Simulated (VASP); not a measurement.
# LiRh (P-6m2) in VASP: a series of runs, part 2 of 2

VASP 6.6.1. The steps go on from the part before.

**3. Single point, PBEsol, collinear spin, typed start**

This run uses another cell than the first one, of 11.20 Å³/atom, 0.850 times its volume.

Contents of INCAR:

```
SYSTEM = LiRh
  PREC = Accurate
  ENCUT = 520
  EDIFF = 1E-7
  ISMEAR = -1
  SIGMA = 0.05
  LREAL = .FALSE.
  LASPH = .TRUE.
  NELM = 150
  ALGO = Normal
  ISIF = 2
  LWAVE = .FALSE.
  LCHARG = .TRUE.
  ISPIN = 2
  MAGMOM = 0 1
  LORBIT = 11
  LMAXMIX = 4
  GGA = PS
  LELF = .TRUE.
  LVHAR = .TRUE.
  NBANDS = 20
```

Contents of KPOINTS:

```
regular mesh
0
G
  16 16 8
  0 0 0
```

Contents of POSCAR:

```
LiRh
1.0
    2.5470633498      0.0000000000      0.0000000000
   -1.2735316749      2.2058215660      0.0000000000
    0.0000000000      0.0000000000      3.9877879997
Li Rh
1 1
Direct
    0.0000000000      0.0000000000      0.5000000000
    0.6666666667      0.3333333333      0.0000000000
```

Potentials or basis: VASP PAW PBE potentials, release 64 (Li_sv, Rh_pv).

Run with:

```sh
$ cat potpaw_PBE.64/Li_sv/POTCAR potpaw_PBE.64/Rh_pv/POTCAR > POTCAR
$ mpirun -np 1 vasp_std > vasp.out
```

OUTCAR:

```text
SYSTEM = LiRh
   PREC = Accurate
   ENCUT = 520
   EDIFF = 1E-7
   ISMEAR = -1
   LREAL = .FALSE.
   LASPH = .TRUE.
   NELM = 150
   ISIF = 2
   ISPIN = 2
   LORBIT = 11
   GGA = PS

 ion  position               nearest neighbor table
   1  0.000  0.000  0.500-   2 2.48   2 2.48   2 2.48   2 2.48   2 2.48   2 2.48
   2  0.667  0.333  0.000-   1 2.48   1 2.48   1 2.48   1 2.48   1 2.48   1 2.48

  LATTYP: Found a hexagonal cell.
 ALAT       =     2.5470633498
 C/A-ratio  =     1.5656414671

  Lattice vectors:

 A1 = (   2.5470633498,   0.0000000000,   0.0000000000)
 A2 = (  -1.2735316749,   2.2058215660,   0.0000000000)
 A3 = (   0.0000000000,   0.0000000000,   3.9877879997)

Analysis of symmetry for initial positions (statically):
=====================================================================
 Subroutine PRICEL returns:
 Original cell was already a primitive cell.

 Routine SETGRP: Setting up the symmetry group for a
 hexagonal supercell.

 Subroutine GETGRP returns: Found 12 space group operations
 (whereof 12 operations were pure point group operations)
[... 745 lines left out ...]

 k-point     1 :       0.0000    0.0000    0.0000
  band No.  band energies     occupation
      1     -37.5325      1.00000
      2     -37.4305      1.00000
      3     -37.4305      1.00000
      4     -35.9376      1.00000
      5       1.7496      1.00000
      6       4.1788      1.00000
[... 541 lines left out ...]
     19      30.1823      0.00000
     20      34.4924      0.00000

 [... further k-points ...]
[... 5 lines left out ...]
  --------------------------------------------------------------------------------------
  -------------------------------------------------------------------------------------
  Total        3.0248119      3.0248119      3.0804752      0.0000000      0.0000000      0.0000000
  in kB      216.3051051    216.3051051    220.2855991      0.0000000      0.0000000      0.0000000
  external PRESSURE =     217.6319364 kB  Pullay stress =       0.0000000 kB

 VOLUME and BASIS-vectors are now :
 -----------------------------------------------------------------------------
  energy-cutoff  :      520.00
  volume of cell :       22.40
      direct lattice vectors                 reciprocal lattice vectors
     2.547063350  0.000000000  0.000000000     0.392609002  0.226672913  0.000000000
    -1.273531675  2.205821566  0.000000000     0.000000000  0.453345826  0.000000000
     0.000000000  0.000000000  3.987788000     0.000000000  0.000000000  0.250765587

 POSITION                                       TOTAL-FORCE (eV/Angst)
 -----------------------------------------------------------------------------------
      0.00000      0.00000      1.99389        -0.000000      0.000000      0.000000
      1.27353      0.73527      0.00000         0.000000     -0.000000      0.000000
 -----------------------------------------------------------------------------------
    total drift:                               -0.000000      0.000000      0.000000

  FREE ENERGIE OF THE ION-ELECTRON SYSTEM (eV)
  ---------------------------------------------------
  free  energy   TOTEN  =       -10.1540483906 eV

  energy  without entropy=      -10.1403805442  energy(sigma->0) =      -10.14721447

 total charge

# of ion       s       p       d       tot
------------------------------------------
    1        2.055   0.125   0.000   2.181
    2        0.498   6.285   7.245  14.029
--------------------------------------------------
tot          2.554   6.411   7.245  16.210

 magnetization (x)

# of ion       s       p       d       tot
------------------------------------------
    1       -0.000  -0.000   0.000  -0.000
    2        0.000   0.000   0.000   0.000
--------------------------------------------------
tot          0.000   0.000   0.000   0.000
```

stdout:

```text
POSCAR found type information on POSCAR LiRh
 POSCAR found :  2 types and       2 ions
 scaLAPACK will be used
 -----------------------------------------------------------------------------
|                                                                             |
|                                                                             |
|     You enforced a specific xc type in the INCAR file but a different       |
|     I HOPE YOU KNOW WHAT YOU ARE DOING!                                     |
|                                                                             |
 -----------------------------------------------------------------------------

 LDA part: xc-table for (Slater+PW92), standard interpolation
 POSCAR, INCAR and KPOINTS ok, starting setup
 FFT: planning ... GRIDC
 FFT: planning ... GRID_SOFT
 FFT: planning ... GRID
 WAVECAR not read
 entering main loop
```

Run time: 92 s. Hardware: 1 thread of AMD EPYC 7R43 (Zen 3), shared host; peak memory 0.18 GiB.

What came out:

```
Free energy                                           : -10.1540 eV
Band gap on the k mesh                                : none (metal or under the smearing width)
Net moment                                            : 0.00 μB per cell
Valence electrons inside the program's atomic spheres : Li 2.18; Rh 14.03
```

Caveat: the cutoff is under 1.25 times the usual one of these potentials, so pressure, stress and relaxed cells hold a basis-set (Pulay) error; the PAW data sets were made with another functional, which shifts forces and pressure a little.

**4. Relaxation of shape and atoms at fixed volume, PBEsol, collinear spin, typed start**

This run uses another cell than the first one, of 11.20 Å³/atom, 0.850 times its volume.

Contents of INCAR:

```
SYSTEM = LiRh
  PREC = Accurate
  ENCUT = 600
  EDIFF = 1E-6
  ISMEAR = -1
  SIGMA = 0.05
  LREAL = .False.
  LASPH = .True.
  NELM = 150
  ALGO = Normal
  ISIF = 4
  LWAVE = .False.
  LCHARG = .False.
  ISPIN = 2
  MAGMOM = 0 1
  LORBIT = 11
  LMAXMIX = 4
  GGA = PS
  IBRION = 2
  NSW = 50
  EDIFFG = -0.01
```

Contents of KPOINTS:

```
regular mesh
0
Gamma
  16 16 8
  0 0 0
```

Contents of POSCAR:

```
LiRh
1.0
    2.5124399814      0.0000000000      0.0000000000
   -1.2562199907      2.1758368494      0.0000000000
    0.0000000000      0.0000000000      4.0984549325
Li Rh
1 1
Direct
    0.0000000000      0.0000000000      0.5000000000
    0.6666666667      0.3333333333      0.0000000000
```

Run with:

```sh
$ cat potpaw_PBE.64/Li_sv/POTCAR potpaw_PBE.64/Rh_pv/POTCAR > POTCAR
$ mpirun -np 1 vasp_std > vasp.out
```

Run time: 2.7 min. Hardware: 1 thread of AMD EPYC 7R43 (Zen 3), shared host; peak memory 0.19 GiB.

The run converged. Its results:

| Property | Result |
| --- | --- |
| Free energy | -10.1557 eV |
| Energy gained by relaxing | 12.0 meV/atom |
| Ionic steps | 3 |
| Pressure after relaxing | 21.7 GPa |
| Band gap on the k mesh | none (metal or under the smearing width) |
| Net moment | 0.00 μB per cell |
| Valence electrons inside the program's atomic spheres | Li 2.18; Rh 14.03 |

Step by step:
```
step  energy change (eV)  largest force (eV/Å)  pressure (GPa)  volume (Å³)
   1              0.0000                0.0000           25.04        22.40
   2             -0.0236                0.0000           21.36        22.40
   3             -0.0239                0.0000           21.75        22.40
```

Final structure:
```yaml
crystal:
  lattice:
    - [2.54602, 0.00000, 0.00000]
    - [-1.27301, 2.20491, 0.00000]
    - [0.00000, 0.00000, 3.99107]
  atoms:
    - { symbol: Li, position: [0.00000, 0.00000, 0.50000] }
    - { symbol: Rh, position: [0.66667, 0.33333, 0.00000] }
```

Levels at points of the mesh, in eV from the Fermi level:
Spin up:
```csv
k point,band 6,band 7,band 8,band 9,band 10,band 11,band 12,band 13
"(0.00, 0.00, 0.00)",-4.17,-2.56,-2.56,0.34,0.34,1.11,9.68,17.82
"(0.50, 0.00, 0.00)",-4.30,-2.51,-0.52,1.64,1.85,5.81,9.04,11.60
"(0.00, 0.00, 0.50)",-2.63,-2.55,-2.55,-1.92,0.28,0.28,13.80,17.05
"(0.50, 0.00, 0.50)",-4.52,-0.73,-0.68,1.85,1.86,2.58,9.75,9.96
```
Spin down:
```
           k point  band 7  band 8  band 9  band 10  band 11  band 12
(0.00, 0.00, 0.00)   -2.56   -2.56    0.34     0.34     1.11     9.68
(0.50, 0.00, 0.00)   -2.51   -0.52    1.64     1.85     5.81     9.04
(0.00, 0.00, 0.50)   -2.55   -2.55   -1.92     0.28     0.28    13.80
(0.50, 0.00, 0.50)   -0.73   -0.68    1.85     1.86     2.58     9.75
```

Caveat: the cutoff is under 1.25 times the usual one of these potentials, so pressure, stress and relaxed cells hold a basis-set (Pulay) error; the PAW data sets were made with another functional, which shifts forces and pressure a little.

**5. Overview**

| task | cell | cutoff (eV) | gap on the mesh (eV) | moment (μB) |
| --- | --- | --- | --- | --- |
| single point | P-6m2, 13.18 Å³/atom | 520 | none | 0.00 |
| single point | P-6m2, 11.2 Å³/atom | 520 | none | 0.00 |
| relaxation of shape and atoms at fixed volume | relaxed at fixed volume | 600 | none | 0.00 |

Alike in all rows: level PBEsol; potentials or basis VASP PAW PBE potentials, release 64 (Li_sv, Rh_pv); spin collinear, typed start; k mesh 16 × 16 × 8; smearing fermi-dirac 0.05 eV.

Caveats: the cutoff is under 1.25 times the usual one of these potentials, so pressure, stress and relaxed cells hold a basis-set (Pulay) error; the PAW data sets were made with another functional, which shifts forces and pressure a little.

Total energies depend on the potentials used, so only differences within one code and one set of settings carry meaning.
